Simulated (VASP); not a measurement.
# CdS (Hawleyite) (F-43m) in VASP: notebook

The runs below take CdS (Hawleyite) through single point, relaxation of cell and atoms, with PBEsol+D3(BJ).

All numbers are computed with VASP 6.6.1; they aren't measurements. Logs are shortened: lines on timing, memory, paths and dates and some standing lists are left out, and cuts for length are marked.

### 1 The structure

Symmetry: F-43m, No. 216, cubic system. Conventional cell: a = 5.769 Å, b = 5.769 Å, c = 5.769 Å, α = 90.00°, β = 90.00°, γ = 90.00°. Cd (site symmetry -43m) is surrounded by 4 S at 2.50 Å. S (site symmetry -43m) is surrounded by 4 Cd at 2.50 Å.

### 2 Single point, PBEsol+D3(BJ)

INCAR

```
PREC     = Accurate       # precision mode
ENCUT    = 520            # plane-wave cutoff, eV
EDIFF    = 1E-7           # SCF threshold, eV
ISMEAR   = 0              # smearing method
SIGMA    = 0.02           # smearing width, eV
LREAL    = False          # projectors in reciprocal space
LASPH    = True           # aspherical terms in the spheres
NELM     = 60             # most SCF steps
ALGO     = Normal         # electronic algorithm
ISIF     = 2              # what is computed and relaxed
LWAVE    = False          # write WAVECAR
LCHARG   = False          # write CHGCAR
GGA      = PS             # functional
IVDW     = 12             # dispersion correction
NBANDS   = 16             # bands
```

KPOINTS

```
regular mesh
0
Gamma
  8 8 8
```

POSCAR

```
CdS
1.0
    0.0000000000      2.8845444596      2.8845444596
    2.8845444596      0.0000000000      2.8845444596
    2.8845444596      2.8845444596      0.0000000000
Cd S
1 1
Direct
    0.0000000000      0.0000000000      0.0000000000
    0.2500000000      0.2500000000      0.2500000000
```

Potentials or basis: VASP PAW PBE potentials, release 64 (Cd, S).

Command:

```
$ cat potpaw_PBE.64/Cd/POTCAR potpaw_PBE.64/S/POTCAR > POTCAR
$ mpirun -np 1 vasp_std > vasp.out
```

OUTCAR:

```text
PREC = Accurate
   ENCUT = 520
   EDIFF = 1E-7
   ISMEAR = 0
   LREAL = False
   LASPH = True
   NELM = 60
   ISIF = 2
   GGA = PS
   IVDW = 12
 IVDW          = 12

 ion  position               nearest neighbor table
   1  0.000  0.000  0.000-   2 2.50   2 2.50   2 2.50   2 2.50
   2  0.250  0.250  0.250-   1 2.50   1 2.50   1 2.50   1 2.50

  LATTYP: Found a face centered cubic cell.
 ALAT       =     5.7690889192

  Lattice vectors:

 A1 = (   0.0000000000,   2.8845444596,   2.8845444596)
 A2 = (   2.8845444596,   0.0000000000,   2.8845444596)
 A3 = (   2.8845444596,   2.8845444596,   0.0000000000)

Analysis of symmetry for initial positions (statically):
=====================================================================
 Subroutine PRICEL returns:
 Original cell was already a primitive cell.

 Routine SETGRP: Setting up the symmetry group for a
 face centered cubic supercell.

 Subroutine GETGRP returns: Found 24 space group operations
 (whereof 24 operations were pure point group operations)
 out of a pool of 48 trial point group operations.

The static configuration has the point symmetry T_d .

Analysis of symmetry for dynamics (positions and initial velocities):
=====================================================================
 Subroutine PRICEL returns:
 Original cell was already a primitive cell.

 Routine SETGRP: Setting up the symmetry group for a
 face centered cubic supercell.

 Subroutine GETGRP returns: Found 24 space group operations
 (whereof 24 operations were pure point group operations)
 out of a pool of 48 trial point group operations.

The dynamic configuration has the point symmetry T_d .

 Subroutine INISYM returns: Found 24 space group operations
 (whereof 24 operations are pure point group operations),
 and found     1 'primitive' translations

----------------------------------------------------------------------------------------

                                     Primitive cell

  volume of cell :      48.0023

  direct lattice vectors                    reciprocal lattice vectors
     0.000000000  2.884544460  2.884544460    -0.173337595  0.173337595  0.173337595
     2.884544460  0.000000000  2.884544460     0.173337595 -0.173337595  0.173337595
     2.884544460  2.884544460  0.000000000     0.173337595  0.173337595 -0.173337595

  length of vectors
     4.079361896  4.079361896  4.079361896     0.300229522  0.300229522  0.300229522

  position of ions in fractional coordinates (direct lattice)
     0.000000000  0.000000000  0.000000000
     0.250000000  0.250000000  0.250000000

  ion indices of the primitive-cell ions
   primitive index   ion index
                 1           1
                 2           2

----------------------------------------------------------------------------------------

 KPOINTS: regular mesh

Automatic generation of k-mesh.
 Grid dimensions read from file:
 generate k-points for:    8    8    8

 Generating k-lattice:

  Cartesian coordinates                     Fractional coordinates (reciprocal lattice)
    -0.021667199  0.021667199  0.021667199     0.125000000  0.000000000  0.000000000
     0.021667199 -0.021667199  0.021667199     0.000000000  0.125000000  0.000000000
     0.021667199  0.021667199 -0.021667199     0.000000000  0.000000000  0.125000000

  Length of vectors
     0.037528690  0.037528690  0.037528690

  Shift w.r.t. Gamma in fractional coordinates (k-lattice)
     0.000000000  0.000000000  0.000000000

 Subroutine IBZKPT returns following result:
 ===========================================

 Found     29 irreducible k-points:

 Following reciprocal coordinates:
            Coordinates               Weight
  0.000000  0.000000  0.000000      1.000000
  0.125000  0.000000  0.000000      8.000000
  0.250000  0.000000  0.000000      8.000000
  0.375000  0.000000  0.000000      8.000000
  0.500000  0.000000  0.000000      4.000000
  0.125000  0.125000  0.000000      6.000000
[... 16 lines left out ...]
  0.500000  0.250000  0.125000     48.000000
 -0.375000  0.250000  0.125000     24.000000
 [... further k-points ...]
   k-points           NKPTS =     29   k-points in BZ     NKDIM =     29   number of bands    NBANDS=     16
   number of dos      NEDOS =    301   number of ions     NIONS =      2
   total plane-waves  NPLWV =  27000
   dimension x,y,z NGX =    30 NGY =   30 NGZ =   30
   dimension x,y,z NGXF=    60 NGYF=   60 NGZF=   60
   ions per type =               1   1
   NGX,Y,Z   is equivalent  to a cutoff of  12.23, 12.23, 12.23 a.u.
   NGXF,Y,Z  is equivalent  to a cutoff of  24.45, 24.45, 24.45 a.u.
 SYSTEM =  unknown system
   PREC   = accura    normal or accurate (medium, high low for compatibility)
   ISTART =      0    job   : 0-new  1-cont  2-samecut
   ICHARG =      2    charge: 1-file 2-atom 10-const
   ISPIN  =      1    spin polarized calculation?
   LNONCOLLINEAR =      F non collinear calculations
   LSORBIT =      F    spin-orbit coupling
   LASPH  =      T    aspherical Exc in radial PAW
   ENCUT  =  520.0 eV  38.22 Ry    6.18 a.u.   7.58  7.58  7.58*2*pi/ulx,y,z
   NELM   =     60;   NELMIN=  2; NELMDL= -5     # of ELM steps
   EDIFF  = 0.1E-06   stopping-criterion for ELM
   LREAL  =      F    real-space projection
   EDIFFG = 0.1E-05   stopping-criterion for IOM
   NSW    =      0    number of steps for IOM
   IBRION =     -1    ionic relax: 0-MD 1-quasi-New 2-CG
   NFREE  =      0    steps in history (QN), initial steepest desc. (CG)
   ISIF   =      2    stress and relaxation
   ISYM   =      2    0-nonsym 1-usesym 2-fastsym
   POTIM  = 0.5000    time-step for ionic-motion
   TEBEG  =    0.0;   TEEND  =   0.0 temperature during run
   PSTRESS=    0.0 pullay stress
   NELECT =      18.0000    total number of electrons
   NUPDOWN=      -1.0000    fix difference up-down
   EMIN   =  10.00;   EMAX   =-10.00  energy-range for DOS
   EFERMI =   0.00;   METHOD = LEGACY
   ISMEAR =     0;   SIGMA  =   0.02  broadening in eV -4-tet -1-fermi 0-gaus
   EFERMI_NEDOS =   21; number of points for ismear=-14 and -15
   IALGO  =     38    algorithm
   IMIX   =      4    mixing-type and parameters
     AMIX     =   0.40;   BMIX     =  1.00
     AMIX_MAG =   1.60;   BMIX_MAG =  1.00
  volume/ion in A,a.u.               =      24.00       161.97
  Fermi-wavevector in a.u.,A,eV,Ry     =   1.180534  2.230885 18.961897  1.393660
  Thomas-Fermi vector in A             =   2.316824
   LORBIT       =      0    0 simple, 1 ext, 2 COOP (PROOUT), +10 PAW based schemes
   GGA     = PS    functional components
   LHFCALC =     F    Hartree Fock is set to
   AEXX    =    0.0000 exact exchange contribution
   IVDW    =    12    specifies the selected vdW correction
   LEPSILON=     F    determine dielectric tensor
   LRPA    =     F    only Hartree local field effects (RPA)
 non-spin polarized calculation
 Gauss-broadening in eV      SIGMA  =   0.02
  energy-cutoff  :      520.00
  volume of cell :       48.00
 maximum number of plane-waves:      1308
   NGX = 15   NGY = 15   NGZ = 15

 number of electron      18.0000008 magnetization

 Free energy of the ion-electron system (eV)
  ---------------------------------------------------
  ext. energy  EPLUGINS =         0.00000000
  ---------------------------------------------------
  free energy    TOTEN  =        -6.80125377 eV

  energy without entropy =       -6.80125377  energy(sigma->0) =       -6.80125377

 E-fermi :   1.6271     XC(G=0):  -9.5345

 val. band max:        1.5033147832   @ k =   0.0000   0.0000   0.0000
 cond. band min:       2.5795066771   @ k =   0.0000   0.0000   0.0000
 fundamental gap:      1.0761918939
 Fermi energy:         1.6270581411

 k-point     1 :       0.0000    0.0000    0.0000
  band No.  band energies     occupation
      1     -11.0933      2.00000
      2      -6.3574      2.00000
      3      -6.3574      2.00000
      4      -6.3574      2.00000
      5      -5.8221      2.00000
      6      -5.8221      2.00000
[... 8 lines left out ...]
     15      12.9991      0.00000
     16      12.9991      0.00000

 k-point     2 :       0.1250    0.0000    0.0000
  band No.  band energies     occupation
      1     -11.0248      2.00000
      2      -6.3326      2.00000
      3      -6.3326      2.00000
      4      -6.3041      2.00000
      5      -5.8235      2.00000
      6      -5.8235      2.00000
[... 8 lines left out ...]
     15      12.3480      0.00000
     16      13.4266      0.00000

 k-point     3 :       0.2500    0.0000    0.0000
  band No.  band energies     occupation
      1     -10.8581      2.00000
      2      -6.2788      2.00000
      3      -6.2788      2.00000
      4      -6.1049      2.00000
      5      -5.8179      2.00000
      6      -5.8179      2.00000
[... 8 lines left out ...]
     15      12.0993      0.00000
     16      12.6972      0.00000

 k-point     4 :       0.3750    0.0000    0.0000
  band No.  band energies     occupation
      1     -10.6909      2.00000
      2      -6.2374      2.00000
      3      -6.2374      2.00000
      4      -5.7955      2.00000
      5      -5.7955      2.00000
      6      -5.7157      2.00000
[... 8 lines left out ...]
     15      12.9943      0.00000
     16      12.9943      0.00000

 k-point     5 :       0.5000    0.0000    0.0000
  band No.  band energies     occupation
      1     -10.6222      2.00000
      2      -6.2249      2.00000
      3      -6.2249      2.00000
      4      -5.7803      2.00000
      5      -5.7803      2.00000
      6      -5.4112      2.00000
[... 8 lines left out ...]
     15      14.0824      0.00000
     16      14.0824      0.00000

 k-point     6 :       0.1250    0.1250    0.0000
  band No.  band energies     occupation
      1     -11.0021      2.00000
      2      -6.3171      2.00000
      3      -6.3090      2.00000
      4      -6.3090      2.00000
      5      -5.8409      2.00000
      6      -5.8079      2.00000
[... 8 lines left out ...]
     15      13.0972      0.00000
     16      14.1573      0.00000
[... 267 lines left out ...]
 k-point    21 :       0.5000    0.5000    0.0000
  band No.  band energies     occupation
      1     -10.4769      2.00000
      2      -6.1382      2.00000
      3      -5.9691      2.00000
      4      -5.9691      2.00000
      5      -5.7241      2.00000
      6      -5.3461      2.00000
[... 8 lines left out ...]
     15      13.8613      0.00000
     16      15.0388      0.00000

 k-point    22 :       0.3750    0.2500    0.1250
  band No.  band energies     occupation
      1     -10.7355      2.00000
      2      -6.2235      2.00000
      3      -6.1932      2.00000
      4      -6.0294      2.00000
      5      -5.8195      2.00000
      6      -5.7584      2.00000
[... 8 lines left out ...]
     15      13.5294      0.00000
     16      15.3475      0.00000

 k-point    23 :       0.5000    0.2500    0.1250
  band No.  band energies     occupation
      1     -10.6042      2.00000
      2      -6.1837      2.00000
      3      -6.1538      2.00000
      4      -5.9037      2.00000
      5      -5.7857      2.00000
      6      -5.5208      2.00000
[... 8 lines left out ...]
     15      14.3658      0.00000
     16      14.6316      0.00000

 k-point    24 :      -0.3750    0.2500    0.1250
  band No.  band energies     occupation
      1     -10.5506      2.00000
      2      -6.1790      2.00000
      3      -6.1346      2.00000
      4      -5.8547      2.00000
      5      -5.7933      2.00000
      6      -5.2845      2.00000
[... 8 lines left out ...]
     15      13.7742      0.00000
     16      14.7308      0.00000

 [... further k-points ...]

------------------------ aborting loop because EDIFF is reached ----------------------------------------

 Edisp (eV)   -0.56272

 E8    (eV) :    -0.3559

  FORCE on cell =-STRESS in cart. coord.  units (eV):
  Direction    XX          YY          ZZ          XY          YZ          ZX
  --------------------------------------------------------------------------------------
  -------------------------------------------------------------------------------------
  Total       0.13645     0.13645     0.13645     0.00000     0.00000     0.00000
  in kB       4.55423     4.55423     4.55423     0.00000     0.00000     0.00000
  external pressure =        4.55 kB  Pullay stress =        0.00 kB

 VOLUME and BASIS-vectors are now :
 -----------------------------------------------------------------------------
  energy-cutoff  :      520.00
  volume of cell :       48.00
      direct lattice vectors                 reciprocal lattice vectors
     0.000000000  2.884544460  2.884544460    -0.173337595  0.173337595  0.173337595
     2.884544460  0.000000000  2.884544460     0.173337595 -0.173337595  0.173337595
     2.884544460  2.884544460  0.000000000     0.173337595  0.173337595 -0.173337595

 POSITION                                       TOTAL-FORCE (eV/Angst)
 -----------------------------------------------------------------------------------
      0.00000      0.00000      0.00000         0.000000     -0.000000     -0.000000
      1.44227      1.44227      1.44227        -0.000000      0.000000      0.000000
 -----------------------------------------------------------------------------------
    total drift:                               -0.000001     -0.000001     -0.000001

  FREE ENERGIE OF THE ION-ELECTRON SYSTEM (eV)
  ---------------------------------------------------
  free  energy   TOTEN  =        -7.3639702869 eV

  energy  without entropy=       -7.3639702869  energy(sigma->0) =       -7.36397029
```

It took 10 s on 1 thread of Intel Xeon 6975P-C (Granite Rapids), shared host; peak memory 0.18 GiB.

Results:

```
Free energy                : -7.3640 eV
Pressure                   : 0.5 GPa
Band gap on the k mesh     : 1.08 eV, direct
Dispersion energy per atom : -0.281 eV
```

Levels at points of the mesh, in eV from the valence-band top:
```csv
k point,band 5,band 6,band 7,band 8,band 9,band 10,band 11,band 12,band 13,band 14
"(0.00, 0.00, 0.00)",-7.33,-7.33,0.00,0.00,0.00,1.08,6.43,6.43,6.43,11.39
"(0.50, 0.00, 0.00)",-7.28,-6.91,-4.69,-0.81,-0.81,2.93,6.91,6.91,7.42,10.98
"(0.50, 0.50, 0.00)",-7.23,-6.85,-4.16,-2.03,-2.03,3.33,4.28,9.22,10.87,10.87
```

Caveat: the PAW data sets were made with another functional, which shifts forces and pressure a little.

### 3 Relaxation of cell and atoms, PBEsol+D3(BJ)

This run uses another cell than the first one, of 25.89 Å³/atom, 1.079 times its volume.

INCAR

```
PREC = Accurate
ENCUT = 600
EDIFF = 1E-6
ISMEAR = 0
SIGMA = 0.02
LREAL = F
LASPH = T
NELM = 60
ALGO = Normal
ISIF = 3
LWAVE = F
LCHARG = F
GGA = PS
IVDW = 12
IBRION = 2
NSW = 80
EDIFFG = -0.005
```

KPOINTS is that of step 2.

POSCAR

```
CdS
1.0
    0.0000000000      2.9582000000      2.9582000000
    2.9582000000      0.0000000000      2.9582000000
    2.9582000000      2.9582000000      0.0000000000
Cd S
1 1
Direct
    0.0000000000      0.0000000000      0.0000000000
    0.2500000000      0.2500000000      0.2500000000
```

Potentials or basis: VASP PAW PBE potentials, release 64 (Cd, S).

Command:

```
$ cat potpaw_PBE.64/Cd/POTCAR potpaw_PBE.64/S/POTCAR > POTCAR
$ mpirun -np 1 vasp_std > vasp.out
```

Wall time 23 s (1 thread of Intel Xeon 6975P-C (Granite Rapids), shared host); peak memory 0.23 GiB.

It converged, with:

- Free energy: -7.3659 eV
- Relaxed volume: 24.15 Å³/atom
- Relaxed cell: a = 4.088 Å, b = 4.088 Å, c = 4.088 Å, α = 60.00°, β = 60.00°, γ = 60.00°
- Space group after relaxing (to 0.05 Å): F-43m (No. 216)
- Energy gained by relaxing: 22.7 meV/atom
- Ionic steps: 3
- Pressure after relaxing: 0.0 GPa
- Band gap on the k mesh: 1.06 eV, direct
- Dispersion energy per atom: -0.280 eV

Step by step:
```csv
step,energy change (eV),largest force (eV/Å),pressure (GPa),volume (Å³)
1,0.0000,0.0000,-3.92,51.77
2,-0.0396,0.0000,1.68,47.17
3,-0.0454,0.0000,0.01,48.30
```

Final structure:
```
Cd S
1.0
     0.00000    2.89053    2.89053
     2.89053    0.00000    2.89053
     2.89053    2.89053    0.00000
Cd S
1 1
Cartesian
  0.0000 0.0000 0.0000
  1.4453 1.4453 1.4453
```

Levels at points of the mesh, in eV from the valence-band top:
```csv
k point,band 5,band 6,band 7,band 8,band 9,band 10,band 11,band 12,band 13
"(0.00, 0.00, 0.00)",-7.31,-7.31,0.00,0.00,0.00,1.06,6.44,6.44,6.44
"(0.50, 0.00, 0.00)",-7.27,-6.90,-4.65,-0.80,-0.80,2.93,6.91,6.91,7.40
"(0.50, 0.50, 0.00)",-7.21,-6.84,-4.14,-2.01,-2.01,3.34,4.28,9.19,10.83
```

Caveat: the PAW data sets were made with another functional, which shifts forces and pressure a little. Expect the measured gap to be larger: semilocal functionals such as PBEsol lack the derivative discontinuity.
